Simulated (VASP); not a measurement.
Here is a VASP 6.6.1 calculation.

Contents of INCAR:

```
SYSTEM = MgAu3
ALGO = Normal ; EDIFF = 1E-7
EDIFFG = -0.03 ; ENCUT = 600
GGA = PS ; IBRION = 2
ISIF = 8 ; ISMEAR = 1
LASPH = .TRUE. ; LCHARG = .FALSE.
LREAL = .FALSE. ; LWAVE = .FALSE.
NELM = 100 ; NSW = 80
PREC = Accurate ; SIGMA = 0.05
```

File KPOINTS:

```
k-points
0
G
  6 6 6
  0 0 0
```

File POSCAR:

```
MgAu3
1.0
    4.1065300000      0.0000000000      0.0000000000
    0.0000000000      4.1065300000      0.0000000000
    0.0000000000      0.0000000000      4.1065300000
Mg Au
1 3
Direct
    0.0000000000      0.0000000000      0.0000000000
    0.5000000000      0.5000000000      0.0000000000
    0.0000000000      0.5000000000      0.5000000000
    0.5000000000      0.0000000000      0.5000000000
```

Potentials or basis: VASP PAW PBE potentials, release 64 (Mg, Au).

Launch:

```sh
$ cat potpaw_PBE.64/Mg/POTCAR potpaw_PBE.64/Au/POTCAR > POTCAR
$ mpirun -np 1 vasp_std > vasp.out
```

Q: What does it give for the space group after relaxing (to 0.05 Å)?

A: Pm-3m (No. 221).

Q: Predict the relaxed volume.

A: 16.92 Å³/atom.

Q: Predict the relaxed cell.

A: a = 4.075 Å, b = 4.075 Å, c = 4.075 Å, α = 90.00°, β = 90.00°, γ = 90.00°.

The path:
| step | energy change (eV) | largest force (eV/Å) | pressure (GPa) | volume (Å³) |
| --- | --- | --- | --- | --- |
| 1 | 0.0000 | 0.0000 | -2.83 | 69.25 |
| 2 | -0.0016 | 0.0000 | 2.96 | 66.23 |
| 3 | -0.0144 | 0.0000 | -0.01 | 67.66 |

Caveat: the PAW data sets were made with another functional, which shifts forces and pressure a little. The run has no spin-orbit coupling, so splittings on Au are missing.

Run time: the PBEsol cell relaxation behind this (4 atoms in its input) took 59 s of wall time on one MPI rank of Intel Xeon Platinum 8559C (Emerald Rapids). The host was shared with other jobs, which can slow a run.
